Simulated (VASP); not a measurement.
**Li: relaxation of the atoms with PBE**

Li, a slab with vacuum:

```
Li
1.0
     3.11410    0.00000    0.00000
    -1.55705    2.69689    0.00000
     0.00000    0.00000   30.17060
Li
5
Direct
  0.66667 0.33333 0.33145
  0.33333 0.66667 0.41572
  0.00000 0.00000 0.50000
  0.66667 0.33333 0.58428
  0.33333 0.66667 0.66855
```

```json
{
 "Program": "VASP 6.6.1",
 "Task": "relaxation of the atoms",
 "Functional": "PBE",
 "Potentials or basis": "VASP PAW PBE potentials, release 64 (Li_sv)",
 "Cutoff": "520 eV",
 "k mesh": "9 × 9 × 1",
 "Occupations": "gaussian, width 0.1 eV",
 "Spin": "no spin polarisation",
 "Dipole correction": "yes",
 "Atoms held fixed (from 0)": "[0, 1]",
 "Further INCAR settings": "ALGO = Normal; EDIFF = 1e-06; IBRION = 2; EDIFFG = -0.04; NSW = 60"
}
```

```yaml
Energy_gained_by_relaxing: 0.8 meV/atom
Ionic_steps: 4
```

The path:
```tsv
step	energy change (eV)	largest force on free atoms (eV/Å)	pressure (GPa)
1	0.0000	0.0813	-0.31
2	-0.0006	0.0768	-0.30
3	-0.0020	0.0630	-0.30
4	-0.0038	0.0329	-0.29
```

Final structure:
```
Li
1.0
     3.11410    0.00000    0.00000
    -1.55705    2.69689    0.00000
     0.00000    0.00000   30.17060
Li
5
Cartesian
  1.5570 0.8990 10.0000
  0.0000 1.7979 12.5426
  0.0000 0.0000 15.0853
  1.5570 0.8990 17.6643
  0.0000 1.7979 20.1314
```

Levels at points of the mesh, in eV from the Fermi level:
| k point | band 4 | band 5 | band 6 | band 7 | band 8 | band 9 | band 10 | band 11 |
| --- | --- | --- | --- | --- | --- | --- | --- | --- |
| (0.00, 0.00, 0.00) | -46.68 | -46.68 | -3.44 | -3.06 | -2.38 | -1.43 | -0.34 | 0.12 |

Run time: 3.3 min on 1 thread of Oxide Virtual Turin-like Processor, with other jobs on the host, peak memory 0.31 GiB.

Caveat: the cutoff is under 1.25 times the usual one of these potentials, so pressure, stress and relaxed cells hold a basis-set (Pulay) error.
